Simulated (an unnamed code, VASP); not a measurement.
# NaH in two plane-wave programs

Aim: how closely do two programs agree when they are given the same cell, functional and k mesh? The cell is taken from a series of runs on this material, whose earlier steps may have relaxed, scaled, displaced or heated it; both programs get it as it stands.

Main program and level: unnamed code; plane waves, with VASP 6.6.1 beside it; BLYP.

## Step 1: The structure

The structure is cubic, space group Fm-3m (No. 225). Conventional cell: a = 4.880 Å, b = 4.880 Å, c = 4.880 Å, α = 90.00°, β = 90.00°, γ = 90.00°. Na has 6 H at 2.44 Å nearest. Nearest to H lie 6 Na at 2.44 Å. Farther neighbours are not listed.

As a file:

```cif
data_structure
_symmetry_space_group_name_H-M 'P 1'
_symmetry_Int_Tables_number 1
_cell_length_a 3.4507
_cell_length_b 3.4507
_cell_length_c 3.4507
_cell_angle_alpha 60.000
_cell_angle_beta 60.000
_cell_angle_gamma 60.000
_cell_volume 29.05
loop_
_atom_site_label
_atom_site_type_symbol
_atom_site_fract_x
_atom_site_fract_y
_atom_site_fract_z
_atom_site_occupancy
Na1 Na 0.00000 0.00000 0.00000 1
H2 H 0.50000 0.50000 0.50000 1
```

## Step 2: VASP: relaxation of cell and atoms, BLYP

The relaxed volume is the usual yardstick between codes: in a stiff, nearly cubic crystal its relative difference is about their pressure difference at one cell divided by the bulk modulus.

Lines of VASP's logs that name or quote its potential files are left out.

The input, INCAR:

```
SYSTEM = NaH
PREC = Accurate ; ENCUT = 600
EDIFF = 1E-7 ; ISMEAR = 0
SIGMA = 0.02 ; LREAL = .False.
LASPH = .True. ; NELM = 100
ALGO = Normal ; ISIF = 3
LWAVE = .False. ; LCHARG = .False.
GGA = B5 ; ALDAX = 1.0
AGGAX = 1.0 ; AGGAC = 1.0
ALDAC = 0.0 ; IBRION = 2
NSW = 80 ; EDIFFG = -0.005
```

The input, POSCAR:

```
NaH
1.0
    0.0000000000      2.4400000000      2.4400000000
    2.4400000000      0.0000000000      2.4400000000
    2.4400000000      2.4400000000      0.0000000000
Na H
1 1
Direct
    0.0000000000      0.0000000000      0.0000000000
    0.5000000000      0.5000000000      0.5000000000
```

The input, KPOINTS:

```
Automatic mesh
0
Gamma
  8 8 8
  0 0 0
```

The projector-augmented-wave data sets are Na_pv and H (PBE family, release 64).

Command:

```
$ mpirun -np 1 vasp_std > vasp.out
```

Numbers of over 12 decimals in the logs are rounded to 6 here.

The log of the run:

```text
[banner, memory and clock lines left out]
POSCAR found type information on POSCAR NaH
 POSCAR found :  2 types and       2 ions
|                                                                             |
|                                                                             |
|     You enforced a specific xc type in the INCAR file but a different       |
|     [... a line on the potential file left out ...]
|     I HOPE YOU KNOW WHAT YOU ARE DOING!                                     |
|                                                                             |

 LDA part: xc-table for (Slater(with rela. corr.)+VWN5), standard interpolation
 POSCAR, INCAR and KPOINTS ok, starting setup
 FFT: planning ... GRIDC
 FFT: planning ... GRID_SOFT
 FFT: planning ... GRID
 WAVECAR not read
 entering main loop
N       E                     dE             d eps       ncg     rms          rms(c)
DAV:   1     0.184429893658E+02    0.18443E+02   -0.50387E+03   464   0.109E+03
DAV:   2    -0.487683920013E+01   -0.23320E+02   -0.23320E+02   496   0.134E+02
DAV:   3    -0.541506856205E+01   -0.53823E+00   -0.53823E+00   600   0.281E+01
DAV:   4    -0.541797927002E+01   -0.29107E-02   -0.29107E-02   552   0.195E+00
DAV:   5    -0.541800942796E+01   -0.30158E-04   -0.30158E-04   648   0.166E-01    0.360E+00
DAV:   6    -0.498645266638E+01    0.43156E+00   -0.58049E-01   528   0.450E+00    0.161E+00
DAV:   7    -0.487968092184E+01    0.10677E+00   -0.51569E-01   520   0.325E+00    0.385E-01
DAV:   8    -0.488549757423E+01   -0.58167E-02   -0.13302E-02   472   0.153E+00    0.817E-02
DAV:   9    -0.488540913477E+01    0.88439E-04   -0.24874E-03   544   0.555E-01    0.281E-02
DAV:  10    -0.488537416198E+01    0.34973E-04   -0.14646E-04   528   0.842E-02    0.537E-03
DAV:  11    -0.488538065143E+01   -0.64895E-05   -0.99626E-06   512   0.222E-02    0.385E-03
DAV:  12    -0.488538121320E+01   -0.56176E-06   -0.11510E-06   512   0.825E-03    0.369E-04
DAV:  13    -0.488538123808E+01   -0.24885E-07   -0.15484E-08   600   0.120E-03
   1 F= -.48853812E+01 E0= -.48853812E+01  d E =-.488538E+01
       N       E                     dE             d eps       ncg     rms          rms(c)
DAV:   1    -0.488743105026E+01   -0.20498E-02   -0.50729E-02   480   0.481E+00    0.273E-01
DAV:   2    -0.488622816853E+01    0.12029E-02   -0.14309E-03   480   0.829E-01    0.138E-01
DAV:   3    -0.488585337724E+01    0.37479E-03   -0.65295E-04   480   0.532E-01    0.140E-02
DAV:   4    -0.488583305842E+01    0.20319E-04   -0.19997E-05   536   0.985E-02    0.271E-03
DAV:   5    -0.488583247967E+01    0.57874E-06   -0.97670E-07   568   0.210E-02    0.529E-04
DAV:   6    -0.488583253406E+01   -0.54388E-07   -0.59935E-08   272   0.429E-03
   2 F= -.48858325E+01 E0= -.48858325E+01  d E =-.451296E-03
       N       E                     dE             d eps       ncg     rms          rms(c)
DAV:   1    -0.489530259074E+01   -0.94701E-02   -0.28537E-01   464   0.114E+01    0.651E-01
DAV:   2    -0.488853906837E+01    0.67635E-02   -0.81958E-03   480   0.199E+00    0.328E-01
DAV:   3    -0.488640507151E+01    0.21340E-02   -0.36648E-03   464   0.127E+00    0.341E-02
DAV:   4    -0.488627817654E+01    0.12689E-03   -0.11077E-04   544   0.232E-01    0.628E-03
DAV:   5    -0.488627267851E+01    0.54980E-05   -0.61232E-06   552   0.531E-02    0.129E-03
DAV:   6    -0.488627261359E+01    0.64920E-07   -0.27267E-07   504   0.818E-03
   3 F= -.48862726E+01 E0= -.48862726E+01  d E =-.891376E-03
[... lines that VASP prints between these steps are left out, but for these:]
 reached required accuracy - stopping structural energy minimisation
```

Parts of OUTCAR (step 2):

```text
 ion  position               nearest neighbor table
   1  0.000  0.000  0.000-
   2  0.500  0.500  0.500-

----------------------------------------------------------------------------------------

  volume of cell :      29.0536

  direct lattice vectors                    reciprocal lattice vectors
     0.000000000  2.440000000  2.440000000    -0.204918033  0.204918033  0.204918033
     2.440000000  0.000000000  2.440000000     0.204918033 -0.204918033  0.204918033
     2.440000000  2.440000000  0.000000000     0.204918033  0.204918033 -0.204918033

 Following reciprocal coordinates:
            Coordinates               Weight
  0.000000  0.000000  0.000000      1.000000
  0.125000  0.000000  0.000000      8.000000
  0.250000  0.000000  0.000000      8.000000
  0.375000  0.000000  0.000000      8.000000
  0.500000  0.000000  0.000000      4.000000
  0.125000  0.125000  0.000000      6.000000
  0.250000  0.125000  0.000000     24.000000
  0.375000  0.125000  0.000000     24.000000
  0.500000  0.125000  0.000000     24.000000
 -0.375000  0.125000  0.000000     24.000000
 -0.250000  0.125000  0.000000     24.000000
 -0.125000  0.125000  0.000000     12.000000
  0.250000  0.250000  0.000000      6.000000
  0.375000  0.250000  0.000000     24.000000
  0.500000  0.250000  0.000000     24.000000
 -0.375000  0.250000  0.000000     24.000000
 -0.250000  0.250000  0.000000     12.000000
  0.375000  0.375000  0.000000      6.000000
  0.500000  0.375000  0.000000     24.000000
 -0.375000  0.375000  0.000000     12.000000
  0.500000  0.500000  0.000000      3.000000
  0.375000  0.250000  0.125000     24.000000
  0.500000  0.250000  0.125000     48.000000
 -0.375000  0.250000  0.125000     24.000000
 [... further k-points ...]
   k-points           NKPTS =     29   k-points in BZ     NKDIM =     29   number of bands    NBANDS=      8
   number of dos      NEDOS =    301   number of ions     NIONS =      2
   total plane-waves  NPLWV =  21952
[...]
2     -23.3011      2.00000
      3     -23.3011      2.00000
      4      -3.3879      2.00000
      5       6.4209      0.00000
      6      10.8887      0.00000
      7      13.1546      0.00000
      8      13.1546      0.00000

 k-point     4 :       0.3750    0.0000    0.0000
  band No.  band energies     occupation
      1     -23.3707      2.00000
      2     -23.3048      2.00000
      3     -23.3048      2.00000
      4      -2.3611      2.00000
      5       4.1506      0.00000
      6      10.3121      0.00000
      7      12.6891      0.00000
      8      12.6891      0.00000

 k-point     5 :       0.5000    0.0000    0.0000
  band No.  band energies     occupation
      1     -23.3833      2.00000
      2     -23.3064      2.00000
      3     -23.3064      2.00000
      4      -1.7381      2.00000
      5       3.0840      0.00000
      6      10.1507      0.00000
      7      12.5377      0.00000
      8      12.5377      0.00000

 k-point     6 :       0.1250    0.1250    0.0000
  band No.  band energies     occupation
      1     -23.3083      2.00000
      2     -23.3001      2.00000
      3     -23.3001      2.00000
      4      -4.0439      2.00000
      5       8.5554      0.00000
      6      12.7673      0.00000
      7      12.7673      0.00000
      8      13.0659      0.00000

 [... further k-points ...]

------------------------ aborting loop because EDIFF is reached ----------------------------------------

  FORCE on cell =-STRESS in cart. coord.  units (eV):
  Direction    XX          YY          ZZ          XY          YZ          ZX
  --------------------------------------------------------------------------------------
  augment    42.82678    42.82678    42.82678     0.00006     0.00006     0.00006
  -------------------------------------------------------------------------------------
  Total        0.0009721      0.0009721      0.0009721     -0.0000000     -0.0000000      0.0000000
  in kB        0.0547661      0.0547661      0.0547661     -0.0000000     -0.0000000      0.0000000
  external PRESSURE =       0.0547661 kB  Pullay stress =       0.0000000 kB

 VOLUME and BASIS-vectors are now :
 -----------------------------------------------------------------------------
  energy-cutoff  :      600.00
  volume of cell :       28.44
      direct lattice vectors                 reciprocal lattice vectors
    -0.000000000  2.422658689  2.422658689    -0.206384829  0.206384829  0.206384829
     2.422658689  0.000000000  2.422658689     0.206384829 -0.206384829  0.206384829
     2.422658689  2.422658689 -0.000000000     0.206384829  0.206384829 -0.206384829

 POSITION                                       TOTAL-FORCE (eV/Angst)
 -----------------------------------------------------------------------------------
      0.00000      0.00000      0.00000         0.000000     -0.000000      0.000000
      2.42266      2.42266      2.42266         0.000000      0.000000     -0.000000
 -----------------------------------------------------------------------------------
    total drift:                               -0.000000     -0.000000     -0.000000

  FREE ENERGIE OF THE ION-ELECTRON SYSTEM (eV)
  ---------------------------------------------------
  free  energy   TOTEN  =        -4.8862726136 eV

  energy  without entropy=       -4.8862726136  energy(sigma->0) =       -4.88627261

 reached required accuracy - stopping structural energy minimisation

[... 18 further parts left out ...]
```

CONTCAR:

```
NaH
   1.00000000000000
    -0.0000000000000000    2.4226586892985869    2.4226586892985869
     2.4226586892985869    0.0000000000000000    2.4226586892985869
     2.4226586892985869    2.4226586892985869   -0.0000000000000000
  Na              H
     1     1
Direct
     0.0000000000000000    0.0000000000000000    0.0000000000000000
     0.5000000000000000    0.5000000000000000    0.5000000000000000
```

## Step 3: unnamed code: relaxation of cell and atoms, BLYP

The unnamed code runs on its default PAW (the set named soft_2) files.

The same cell, functional (in two slightly different forms), mesh and smearing now go to the unnamed code.

The input, input.yaml:

```yaml
crystal:
  lattice:
    - [0.0, 2.44, 2.44]
    - [2.44, 0.0, 2.44]
    - [2.44, 2.44, 0.0]
  atoms:
    - { symbol: Na, position: [0.0, 0.0, 0.0] }
    - { symbol: H, position: [0.5, 0.5, 0.5] }
kpoints:
  mp_grid: { grid: [8, 8, 8] }
hamiltonian:
  xc: blyp
scf:
  occupations: { method: gaussian, width: 0.02 }
output:
  forces: true
  stress: true
  eigenvalues: true
basis:
  ecutwfc: 420.0
relax:
  adjacent_minimum: "off"
  f_tol: 0.005
  max_steps: 60
  cell: { stress_tol: 0.03 }
```

Command:

```
$ dft run input.yaml --threads 4 --pin off --max-ram 8192MiB --backend cpu --events-out ev --progress --plain --runs-dir out
```

The log of the run:

```text
Engine: dft, aarch64-unknown-linux-gnu
Pseudopotentials: kind: paw
Pseudopotential: Na, paw, valence charge 9, recommended cutoff 420 eV (normal), Na.paw
Pseudopotential: H, paw, valence charge 1, recommended cutoff 420 eV (normal), H.paw
Functional definition: BLYP
  parameter beta = 0.0042
  parameter a = 0.04918
  parameter b = 0.132
  parameter c = 0.2533
  parameter d = 0.349
  exchange = b88_x(beta = beta)
  correlation = lyp_c(a = a, b = b, c = c, d = d)
Crystal: 2 atoms, lattice volume = 29.054 Å³
Basis set: ecut = 420 eV, 537 PW (Γ), exchange–correlation on 48×48×48 points (8 copies of the dense FFT grid, shifted against one another)
Bands: 9, of which v1, the nominal top of the filled ones, is band 5 counted from 1 (4 counted from 0)
Symmetry: 48 space group operations
Space group: Fm-3m (ITA 225), of the structure as read, at distance tolerance 3.1e-5 Å
k-points: 29 of 512
Non-local potential: Na, projectors of the file, l = 0: 3, l = 1: 2, l = 2: 1
Non-local potential: H, projectors of the file, l = 0: 2, l = 1: 1
PAW form: soft (Blöchl's): semilocal exchange-correlation on the pseudo side does not see the compensation charge
PAW frozen core: Na, regenerated for the run's functional, and the local potential with it (the file was generated under x = pbe(κ = 0.804, μ = 0.219515), c = pbe(β = 0.066725))
PAW one-centre angular grid: Na, 110 points (default); XC on 96 Gauss nodes
PAW one-centre angular grid: H, 110 points (default); XC on 64 Gauss nodes
Initial density: superposition of atomic densities (neutral atoms: chi_scale 0, normalization atom), corrected by the library's trained network
Initial wavefunctions: pseudopotential atomic-orbital guess
Functional: x = b88, c = lyp
SCF iter   1: F=—  HF=-1505.820417 eV  |F-HF|=—  |Δ(HF+E_count)|=         —  Δρ=6.95e-3  dr2=1.26e-2  ethr=1.77e-3  ⟨swp⟩=6.0  Hψ=1779  notcnv=0
preconditioner: auto → none  [insulator: Δε(μ)=4.106 eV  Ē_g=11.188 eV  σ=0.020 eV  W_gap=1.00  n_scr=8 (ndim 8)  ℏωp=9.7 eV  f_vac=0.000  D(μ)=0.00/eV (n_scr^D=0)  ε∞_Penn≈1.8]
SCF iter   2: F=—  HF=-1505.816883 eV  |F-HF|=—  |Δ(HF+E_count)|=   3.53e-3  Δρ=1.44e-3  dr2=5.02e-4  ethr=1.26e-4  ⟨swp⟩=2.0  Hψ=609  notcnv=0
SCF iter   3: F=—  HF=-1505.816961 eV  |F-HF|=—  |Δ(HF+E_count)|=   7.76e-5  Δρ=2.38e-4  dr2=1.08e-5  ethr=5.02e-6  ⟨swp⟩=2.0  Hψ=406  notcnv=0
SCF iter   4: F=—  HF=-1505.816971 eV  |F-HF|=—  |Δ(HF+E_count)|=   1.02e-5  Δρ=3.51e-5  dr2=2.84e-7  ethr=1.08e-7  ⟨swp⟩=2.0  Hψ=394  notcnv=0
iter 5 did not close the SCF: its close was put off for the readings that it lacked (scf_convergence_deferred on its scf_iter line)
SCF iter   5: F=-1505.816971 eV  HF=-1505.816971 eV  |F-HF|=2.72e-9  |Δ(HF+E_count)|=   2.48e-8  Δρ=2.00e-6  dr2=4.51e-10  ethr=2.84e-9  ⟨swp⟩=2.0  Hψ=290  notcnv=0
SCF iter   6: F=-1505.816971 eV  HF=-1505.816971 eV  |F-HF|=2.18e-11  |Δ(HF+E_count)|=   3.26e-9  Δρ=1.75e-7  dr2=6.84e-12  ethr=4.51e-12  ⟨swp⟩=1.7  Hψ=774  notcnv=0
SCF 1 converged in 6 iterations: F = -1505.816971 eV  dr2 = 6.84e-12
  greatest PAW one-centre occupation: 0.999 electrons in one spin orbital (limit 2), on the Na atom at site 0 (counted from 0), in its partial waves of l = 0
relax step   1: F+E_penalty+E_count = -1505.81697096 eV  Δ(F+E_penalty+E_count) = +0.000e0 eV  max|allowed force component| = 6.605e-31 eV/Å  Δτ_max = 0.0000 Å  P = -0.442 GPa  Ω = 29.054 Å³  (6 SCF iters, dr2 threshold 1.00e-7 eV, accepted)
[...]
relax step   2: F+E_penalty+E_count = -1505.81800815 eV  Δ(F+E_penalty+E_count) = -1.037e-3 eV  max|allowed force component| = 1.150e-31 eV/Å  Δτ_max = 0.0000 Å  P = -0.078 GPa  Ω = 28.572 Å³  energy of the carried Pulay correction = +2.483e-4 eV  (4 SCF iters, dr2 threshold 2.00e-7 eV, accepted)
[...]
relax step   3: F+E_penalty+E_count = -1505.81808526 eV  Δ(F+E_penalty+E_count) = -7.711e-5 eV  max|allowed force component| = 3.451e-31 eV/Å  Δτ_max = 0.0000 Å  P = +0.002 GPa  Ω = 28.470 Å³  energy of the carried Pulay correction = +3.012e-4 eV  (4 SCF iters, dr2 threshold 1.53e-8 eV, accepted)
[...]
relax step   4: F+E_penalty+E_count = -1505.81782579 eV  Δ(F+E_penalty+E_count) = +2.595e-4 eV  max|allowed force component| = 5.228e-31 eV/Å  Δτ_max = 0.0000 Å  P = -0.004 GPa  Ω = 28.470 Å³  stress off target by 3.95e-3 GPa  SCF on the basis re-selected at this cell (its energy is not comparable with the rows above)  (5 SCF iters)
basis re-selected at this cell: Δ(F+E_penalty+E_count) = +2.595e-4 eV, ΔP = -0.006 GPa vs the last step (what re-selecting the basis moved, of the pressure what is left beyond the Pulay correction that the steps carried, after the strain that the cell walked since its last selection, with what the two solves' SCF thresholds leave and, on support functions, any second-order correction that the steps lacked; it is no m [...]
SCF converged after 5 iterations
Free energy (F): -1505.817826 eV
Harris-Foulkes:  -1505.817826 eV  (|F-HF|=3.41e-12)
Internal energy: -1505.817826 eV  (E = F + TS)
E sigma→0 (E₀):  -1505.817826 eV
Fermi energy:    2.985619 eV
--- Per-component energies (eV) ---
  E_band       = -227.502865
  E_kinetic    = 134.434798
  E_local      = -1330.098332  (includes V_loc(G=0)·N_el)
  E_nonlocal   = 114.802393
  E_hartree    = 477.668160
  E_xc         = -47.868800
  E_vxc        = -61.514835  (∫ρ·V_xc dr)
  E_paw        = -267.180388  (= ΣΔE_a)
  E_vpaw       = -40.462172  (= ΣTr[D̂ρ^β])
  E_aug_tail   = -0.001009  (compensation charges beyond the density's cutoff)
  E_ewald      = -587.577152
  E_core_change = 0.002503  (= ΣΔE_core)
  E_smearing   = -0.000000  (= −TS)
  E_closure    = 0.000000  (closes the sum)
  Σ components = -1505.817826   (vs F -1505.817826, Δ=0.00e0)
--- Forces (eV/Å), atoms counted from 1 ---
  atom   1  Na     0.00000000     0.00000000    -0.00000000
  atom   2  H      0.00000000    -0.00000000    -0.00000000
  max |Σ_I F_I| component: 1.12e-30 eV/Å
--- Stress (GPa, compression-positive) ---
       -0.003948       0.000000       0.000000
        0.000000      -0.003948       0.000000
        0.000000       0.000000      -0.003948
  P = ⅓ Tr σ = -0.0039 GPa (-0.039 kbar)
--- Band table (eV; the first three rows and the last of 29) ---
  k-point 0: bands = ["-49.3612", "-21.4087", "-21.4087", "-21.4087", "-2.4619", "11.4323", "16.7879", "16.7879", "16.7879"]
  k-point 1: bands = ["-49.3603", "-21.4216", "-21.4102", "-21.4102", "-2.2016", "10.5690", "14.2406", "15.8668", "15.8668"]
  k-point 2: bands = ["-49.3580", "-21.4525", "-21.4140", "-21.4140", "-1.4637", "8.3342", "12.8030", "15.0665", "15.0665"]
  k-point 28: bands = ["-49.3528", "-21.4622", "-21.4622", "-21.4403", "0.9716", "7.3572", "7.3572", "9.3747", "17.3411"]
--- Relaxed structure (3 steps of the walk, 3 accepted, 1 SCFs on fresh bases) ---
  F+E_penalty+E_count = -1505.81782579 eV   max|allowed force component| = 5.228e-31 eV/Å   (the final SCF, on the basis selected at the relaxed cell)
  cell:  # Å, volume = 28.4704 Å³
    - [0, 2.423564, 2.423564]
    - [2.423564, 0, 2.423564]
    - [2.423564, 2.423564, 0]
  atoms:
    - { symbol: Na, position: [0, 0, 0] }
    - { symbol: H, position: [0.5, 0.5, 0.5] }
```

Run time: 1.1 s. Hardware: 4 threads of Arm Neoverse V1, shared host; peak memory 0.27 GiB.

The column dr2 measures how far the density is from self-consistency, as an energy; F and HF (Harris–Foulkes) agree once it is small.

## Step 4: Differences

Known differences besides the potentials themselves: the data sets hold 10 valence electrons in the unnamed code (on its default PAW (the set named soft_2) files) and 8 in VASP; the cutoff is 420 eV in the unnamed code and 600 eV in VASP; the unnamed code makes its cores anew for this functional, VASP keeps those of its PBE data sets; VASP's log shows a relativistic correction to its local exchange, the unnamed code's none; the unnamed code adds a Pulay correction to the stress that steers its cell, VASP none. Total energies have different zeros and are not compared.

Compared:

| quantity | unnamed code | VASP | difference |
| --- | --- | --- | --- |
| volume (Å³) | 28.47 | 28.44 | +0.11 % |
| edge a after relaxation, in the typed setting (Å) | 3.427 | 3.426 | +0.04 % |

## Step 5: Outcome

```yaml
difference_in_volume_relaxation_of_cell_and_atoms_blyp: 0.11 %
```

In words: The difference in volume is 0.11 % (relaxation of cell and atoms, BLYP), within the 1.2 % picked in this series as the mark of a large difference, as far as the stopping tolerances let one tell. The data sets hold unlike numbers of valence electrons (10 in the unnamed code and 8 in VASP), so part of the differences may come from the potentials. How closely two codes agree says nothing of how well the functional describes the real material.

[Lines on the potential files, build, host, timing and source positions are cut from VASP's logs without a mark.]

[Logs are printed without paths, hosts, clocks, repeated set-up lines and the standing remarks that a program may print on its own settings, such as how far it seeks lower states.]

[Hosts, paths, dates, database ids (printed as entryN), source tags and the programs' standing remarks are cut or masked in the printed files.]

[VASP runs that did not converge can be left out without a line of their own.]
